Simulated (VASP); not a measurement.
# Si31S (a cell with a defect) in VASP: a series of runs

Si31S (a cell with a defect) is run at these levels: LDA, PBE; tasks: single point.

Program: VASP 6.6.1. These are calculated values, not measurements. Logs are shortened: lines on timing, memory, paths and dates and some standing lists are left out, and cuts for length are marked.

### 1 The cell of the first run

The cell holds a defect, 32 atoms: a = 9.474 Å, b = 9.474 Å, c = 9.474 Å, α = 109.47°, β = 109.47°, γ = 109.47°.

### 2 Single point, LDA

Contents of INCAR:

```
PREC = Accurate
ENCUT = 400
EDIFF = 1E-6
ISMEAR = -1
SIGMA = 0.01
LREAL = Auto
LASPH = True
NELM = 120
ALGO = Normal
ISIF = 2
LWAVE = False
LCHARG = True
LELF = True
LVHAR = True
NELECT = 128.0
NBANDS = 87
GGA_COMPAT = False
```

Contents of KPOINTS:

```
Automatic mesh
0
Gamma
  1 1 1
  0.25 0.25 0.25
```

Contents of POSCAR:

```
Si31S
1.0
   -5.4697269702      5.4697269702      5.4697269702
    5.4697269702     -5.4697269702      5.4697269702
    5.4697269702      5.4697269702     -5.4697269702
Si S
31 1
Direct
   -0.0002778253     -0.0003439857      0.2499136804
   -0.0003582406      0.2496426016     -0.0002911173
    0.0022719607      0.5008532229      0.7512089808
    0.0020442274      0.7508801111      0.5009392244
    0.2498087120     -0.0004756357     -0.0002767307
    0.2507983154      0.2505838222      0.7520635293
    0.2435085573      0.5008713099      0.5010219731
    0.2507846135      0.7518745261      0.2508138314
    0.5009053930      0.0019870566      0.7511765707
    0.5009393457      0.2433005878      0.5009422776
    0.5008856495      0.5007434264      0.2437864379
    0.5009587978      0.7508940239      0.0023160362
    0.7510729387      0.0020556374      0.5010522711
    0.7518845330      0.2505707246      0.2507605132
    0.7510990801      0.5008076801      0.0022248531
    0.7582478956      0.7580497816      0.7582861745
    0.0009097114      0.0007935096      0.5009654274
    0.0006998570      0.2475471995      0.2476673957
    0.0009330127      0.5007640701      0.0010040978
    0.0011483592      0.7476862950      0.7478643256
    0.2475735681      0.0005594918      0.2476250768
    0.2476037665      0.2474521881      0.0007927802
    0.2541199269      0.5007602662      0.7543722339
    0.2540065759      0.7541875363      0.5009846742
    0.5008427694      0.0006642969      0.0009976422
    0.5009627485      0.2538803917      0.7543104766
    0.5009464268      0.7540726743      0.2541793842
    0.7477577994      0.0009389594      0.7478887573
    0.7543530244      0.2539479053      0.5010155717
    0.7541394935      0.5007163565      0.2540692290
    0.7478470261      0.7476982455      0.0011861496
    0.5009178459      0.5007388008      0.5009585833
```

Potentials or basis: VASP PAW LDA potentials, release 64 (Si, S).

Launch:

```bash
> cat potpaw_LDA.64/Si/POTCAR potpaw_LDA.64/S/POTCAR > POTCAR
> mpirun -np 1 vasp_std > vasp.out
```

OUTCAR:

```text
PREC = Accurate
   ENCUT = 400
   EDIFF = 1E-6
   ISMEAR = -1
   LREAL = Auto
   LASPH = True
   NELM = 120
   ISIF = 2
   NELECT = 128.0

 ion  position               nearest neighbor table
   1  1.000  1.000  0.250-  21 2.35  18 2.35  17 2.37  31 2.38
   2  1.000  0.250  1.000-  18 2.35  22 2.35  19 2.37  28 2.38
   3  0.002  0.501  0.751-  20 2.35  29 2.35  19 2.37  23 2.38
   4  0.002  0.751  0.501-  20 2.35  30 2.35  17 2.37  24 2.38
   5  0.250  1.000  1.000-  21 2.35  22 2.35  25 2.37  20 2.38
   6  0.251  0.251  0.752-  23 2.35  26 2.35  17 2.37  22 2.38
[... 24 lines left out ...]
  31  0.748  0.748  0.001-  15 2.35  12 2.35  16 2.37   1 2.38
  32  0.501  0.501  0.501-  11 2.44  16 2.44  10 2.44   7 2.44

  LATTYP: Found a body centered cubic cell.
 ALAT       =    10.9394539404

  Lattice vectors:

 A1 = (  -5.4697269702,   5.4697269702,   5.4697269702)
 A2 = (   5.4697269702,  -5.4697269702,   5.4697269702)
 A3 = (   5.4697269702,   5.4697269702,  -5.4697269702)

Analysis of symmetry for initial positions (statically):
=====================================================================
 Subroutine PRICEL returns:
 Original cell was already a primitive cell.

 Routine SETGRP: Setting up the symmetry group for a
 body centered cubic supercell.

 Subroutine GETGRP returns: Found  1 space group operations
 (whereof  1 operations were pure point group operations)
 out of a pool of 48 trial point group operations.

The static configuration has the point symmetry C_1 .

Analysis of symmetry for dynamics (positions and initial velocities):
=====================================================================
 Subroutine PRICEL returns:
 Original cell was already a primitive cell.

 Routine SETGRP: Setting up the symmetry group for a
 body centered cubic supercell.

 Subroutine GETGRP returns: Found  1 space group operations
 (whereof  1 operations were pure point group operations)
 out of a pool of 48 trial point group operations.

The dynamic configuration has the point symmetry C_1 .

 Subroutine INISYM returns: Found  1 space group operations
 (whereof  1 operations are pure point group operations),
 and found     1 'primitive' translations

----------------------------------------------------------------------------------------

                                     Primitive cell

  volume of cell :     654.5713

  direct lattice vectors                    reciprocal lattice vectors
    -5.469726970  5.469726970  5.469726970     0.000000000  0.091412241  0.091412241
     5.469726970 -5.469726970  5.469726970     0.091412241  0.000000000  0.091412241
     5.469726970  5.469726970 -5.469726970     0.091412241  0.091412241  0.000000000

  length of vectors
     9.473845016  9.473845016  9.473845016     0.129276431  0.129276431  0.129276431

  position of ions in fractional coordinates (direct lattice)
     0.999722175  0.999656014  0.249913680
     0.999641759  0.249642602  0.999708883
     0.002271961  0.500853223  0.751208981
     0.002044227  0.750880111  0.500939224
     0.249808712  0.999524364  0.999723269
     0.250798315  0.250583822  0.752063529
[... 24 lines left out ...]
     0.747847026  0.747698245  0.001186150
     0.500917846  0.500738801  0.500958583

  ion indices of the primitive-cell ions
   primitive index   ion index
                 1           1
                 2           2
                 3           3
                 4           4
                 5           5
                 6           6
[... 24 lines left out ...]
                31          31
                32          32

----------------------------------------------------------------------------------------

 KPOINTS: Automatic mesh

Automatic generation of k-mesh.
 Grid dimensions read from file:
 generate k-points for:    1    1    1

 Generating k-lattice:

  Cartesian coordinates                     Fractional coordinates (reciprocal lattice)
     0.000000000  0.091412241  0.091412241     1.000000000  0.000000000  0.000000000
     0.091412241  0.000000000  0.091412241     0.000000000  1.000000000  0.000000000
     0.091412241  0.091412241  0.000000000     0.000000000  0.000000000  1.000000000

  Length of vectors
     0.129276431  0.129276431  0.129276431

  Shift w.r.t. Gamma in fractional coordinates (k-lattice)
     0.250000000  0.250000000  0.250000000

 Subroutine IBZKPT returns following result:
 ===========================================

 Found      1 irreducible k-points:

 Following reciprocal coordinates:
            Coordinates               Weight
  0.250000  0.250000  0.250000      2.000000
   k-points           NKPTS =      1   k-points in BZ     NKDIM =      1   number of bands    NBANDS=     87
   number of dos      NEDOS =    301   number of ions     NIONS =     32
   total plane-waves  NPLWV = 262144
   dimension x,y,z NGX =    64 NGY =   64 NGZ =   64
   dimension x,y,z NGXF=   128 NGYF=  128 NGZF=  128
   ions per type =              31   1
   NGX,Y,Z   is equivalent  to a cutoff of  11.23, 11.23, 11.23 a.u.
   NGXF,Y,Z  is equivalent  to a cutoff of  22.46, 22.46, 22.46 a.u.
 SYSTEM =  unknown system
   PREC   = accura    normal or accurate (medium, high low for compatibility)
   ISTART =      0    job   : 0-new  1-cont  2-samecut
   ICHARG =      2    charge: 1-file 2-atom 10-const
   ISPIN  =      1    spin polarized calculation?
   LNONCOLLINEAR =      F non collinear calculations
   LSORBIT =      F    spin-orbit coupling
   LASPH  =      T    aspherical Exc in radial PAW
   ENCUT  =  400.0 eV  29.40 Ry    5.42 a.u.  15.45 15.45 15.45*2*pi/ulx,y,z
   NELM   =    120;   NELMIN=  2; NELMDL= -5     # of ELM steps
   EDIFF  = 0.1E-05   stopping-criterion for ELM
   LREAL  =      T    real-space projection
   EDIFFG = 0.1E-04   stopping-criterion for IOM
   NSW    =      0    number of steps for IOM
   IBRION =     -1    ionic relax: 0-MD 1-quasi-New 2-CG
   NFREE  =      0    steps in history (QN), initial steepest desc. (CG)
   ISIF   =      2    stress and relaxation
   ISYM   =      2    0-nonsym 1-usesym 2-fastsym
   POTIM  = 0.5000    time-step for ionic-motion
   TEBEG  =    0.0;   TEEND  =   0.0 temperature during run
   PSTRESS=    0.0 pullay stress
   NELECT =     128.0000    total number of electrons
   NUPDOWN=      -1.0000    fix difference up-down
   EMIN   =  10.00;   EMAX   =-10.00  energy-range for DOS
   EFERMI =   0.00;   METHOD = LEGACY
   ISMEAR =    -1;   SIGMA  =   0.01  broadening in eV -4-tet -1-fermi 0-gaus
   EFERMI_NEDOS =   21; number of points for ismear=-14 and -15
   IALGO  =     38    algorithm
   IMIX   =      4    mixing-type and parameters
     AMIX     =   0.40;   BMIX     =  1.00
     AMIX_MAG =   1.60;   BMIX_MAG =  1.00
  volume/ion in A,a.u.               =      20.46       138.04
  Fermi-wavevector in a.u.,A,eV,Ry     =   0.950224  1.795662 12.285041  0.902925
  Thomas-Fermi vector in A             =   2.078580
   LORBIT       =      0    0 simple, 1 ext, 2 COOP (PROOUT), +10 PAW based schemes
   GGA     = CA    functional components
   LHFCALC =     F    Hartree Fock is set to
   AEXX    =    0.0000 exact exchange contribution
   IVDW    =     0    specifies the selected vdW correction
   LEPSILON=     F    determine dielectric tensor
   LRPA    =     F    only Hartree local field effects (RPA)
 non-spin polarized calculation
  energy-cutoff  :      400.00
  volume of cell :      654.57
 maximum number of plane-waves:     11872
 NGX is ok and might be reduce to    64
   NGX = 31   NGY = 31   NGZ = 31

 number of electron     127.9999989 magnetization

 Free energy of the ion-electron system (eV)
  ---------------------------------------------------
  ext. energy  EPLUGINS =         0.00000000
  ---------------------------------------------------
  free energy    TOTEN  =      -197.55596376 eV

  energy without entropy =     -197.55596376  energy(sigma->0) =     -197.55596376

 E-fermi :   5.1967     XC(G=0):  -9.4682

 val. band max:        4.8885855101   @ k =   0.2500   0.2500   0.2500
 cond. band min:       5.8225710057   @ k =   0.2500   0.2500   0.2500
 fundamental gap:      0.9339854955
 Fermi energy:         5.1966886396

 k-point     1 :       0.2500    0.2500    0.2500
  band No.  band energies     occupation
      1      -9.1305      2.00000
      2      -5.4149      2.00000
      3      -5.4144      2.00000
      4      -5.4142      2.00000
      5      -4.9403      2.00000
      6      -3.7733      2.00000
[... 68 lines left out ...]
     75       7.1113      0.00000
     76       7.1118      0.00000
 [bands above 76 left out]

------------------------ aborting loop because EDIFF is reached ----------------------------------------

  FORCE on cell =-STRESS in cart. coord.  units (eV):
  Direction    XX          YY          ZZ          XY          YZ          ZX
  --------------------------------------------------------------------------------------
  -------------------------------------------------------------------------------------
  Total      -32.2059771    -32.2045366    -32.2051514     -0.0026666      0.0050937      0.0083529
  in kB      -78.8297456    -78.8262198    -78.8277247     -0.0065271      0.0124678      0.0204453
  external PRESSURE =     -78.8278967 kB  Pullay stress =       0.0000000 kB

 VOLUME and BASIS-vectors are now :
 -----------------------------------------------------------------------------
  energy-cutoff  :      400.00
  volume of cell :      654.57
      direct lattice vectors                 reciprocal lattice vectors
    -5.469726970  5.469726970  5.469726970     0.000000000  0.091412241  0.091412241
     5.469726970 -5.469726970  5.469726970     0.091412241  0.000000000  0.091412241
     5.469726970  5.469726970 -5.469726970     0.091412241  0.091412241  0.000000000

 POSITION                                       TOTAL-FORCE (eV/Angst)
 -----------------------------------------------------------------------------------
      1.36660      1.36732      9.56909        -0.001110      0.000767      0.004773
      1.36584      9.57043      1.36511         0.000773      0.010468      0.002023
      6.83601      1.38180     -1.35695        -0.000532     -0.011533     -0.002905
      6.83593     -1.35593      1.37829        -0.000582      0.000229     -0.003965
      9.56895      1.36747      1.36530         0.010203      0.000613     -0.000051
      4.11241      4.11476     -1.37116         0.000381      0.000256      0.008959
[... 24 lines left out ...]
      0.00567      0.00730      8.17374         0.000368     -0.000049     -0.000907
      2.73913      2.74109      2.73868         0.002149      0.000923     -0.001719
 -----------------------------------------------------------------------------------
    total drift:                                0.005087      0.006556      0.003829

  FREE ENERGIE OF THE ION-ELECTRON SYSTEM (eV)
  ---------------------------------------------------
  free  energy   TOTEN  =      -197.5559637641 eV

  energy  without entropy=     -197.5559637641  energy(sigma->0) =     -197.55596376
```

Run time: 63 s. Hardware: 1 thread of Intel Xeon Platinum 8559C (Emerald Rapids), shared host; peak memory 0.41 GiB.

What came out:

| Property | Result |
| --- | --- |
| Free energy | -197.5560 eV |
| Largest force | 0.012 eV/Å |

Forces on the atoms (eV/Å):
```
Si  -0.001  0.001  0.005
Si   0.001  0.010  0.002
Si  -0.001 -0.012 -0.003
Si  -0.001  0.000 -0.004
Si   0.010  0.001  0.000
Si   0.000  0.000  0.009
Si   0.001 -0.002 -0.004
Si   0.002  0.010 -0.002
Si  -0.007  0.000  0.000
Si  -0.001  0.003 -0.001
Si  -0.006 -0.007  0.006
Si  -0.012 -0.001  0.002
Si  -0.003  0.001 -0.008
Si   0.008  0.005  0.003
Si   0.001 -0.009 -0.002
Si   0.005  0.002  0.005
Si   0.002  0.002 -0.002
Si   0.001  0.002 -0.001
Si   0.001  0.001  0.002
Si   0.000 -0.001 -0.005
Si   0.001  0.002  0.002
Si   0.002  0.001  0.001
Si  -0.002 -0.006  0.002
Si  -0.004  0.001 -0.004
Si   0.000  0.000  0.004
Si  -0.001 -0.002  0.001
Si   0.000  0.001 -0.002
Si  -0.005  0.002 -0.001
Si   0.004 -0.004 -0.004
Si   0.000 -0.003  0.000
Si   0.000  0.000 -0.001
S    0.002  0.001 -0.002
```

Levels at points of the mesh, in eV from the Fermi level:
```tsv
k point	band 60	band 61	band 62	band 63	band 64	band 65	band 66	band 67	band 68	band 69
(0.25, 0.25, 0.25)	-0.33	-0.33	-0.31	-0.31	-0.31	0.63	1.50	1.50	1.50	1.85
```

Caveat: the k points lie up to 0.81 Å⁻¹ apart; the cell carries a net charge on a neutralising background, which shifts energy and pressure; the cell is charged against a uniform background, so pressure and absolute levels hang on convention.

(Continued in part 2 of 2.)
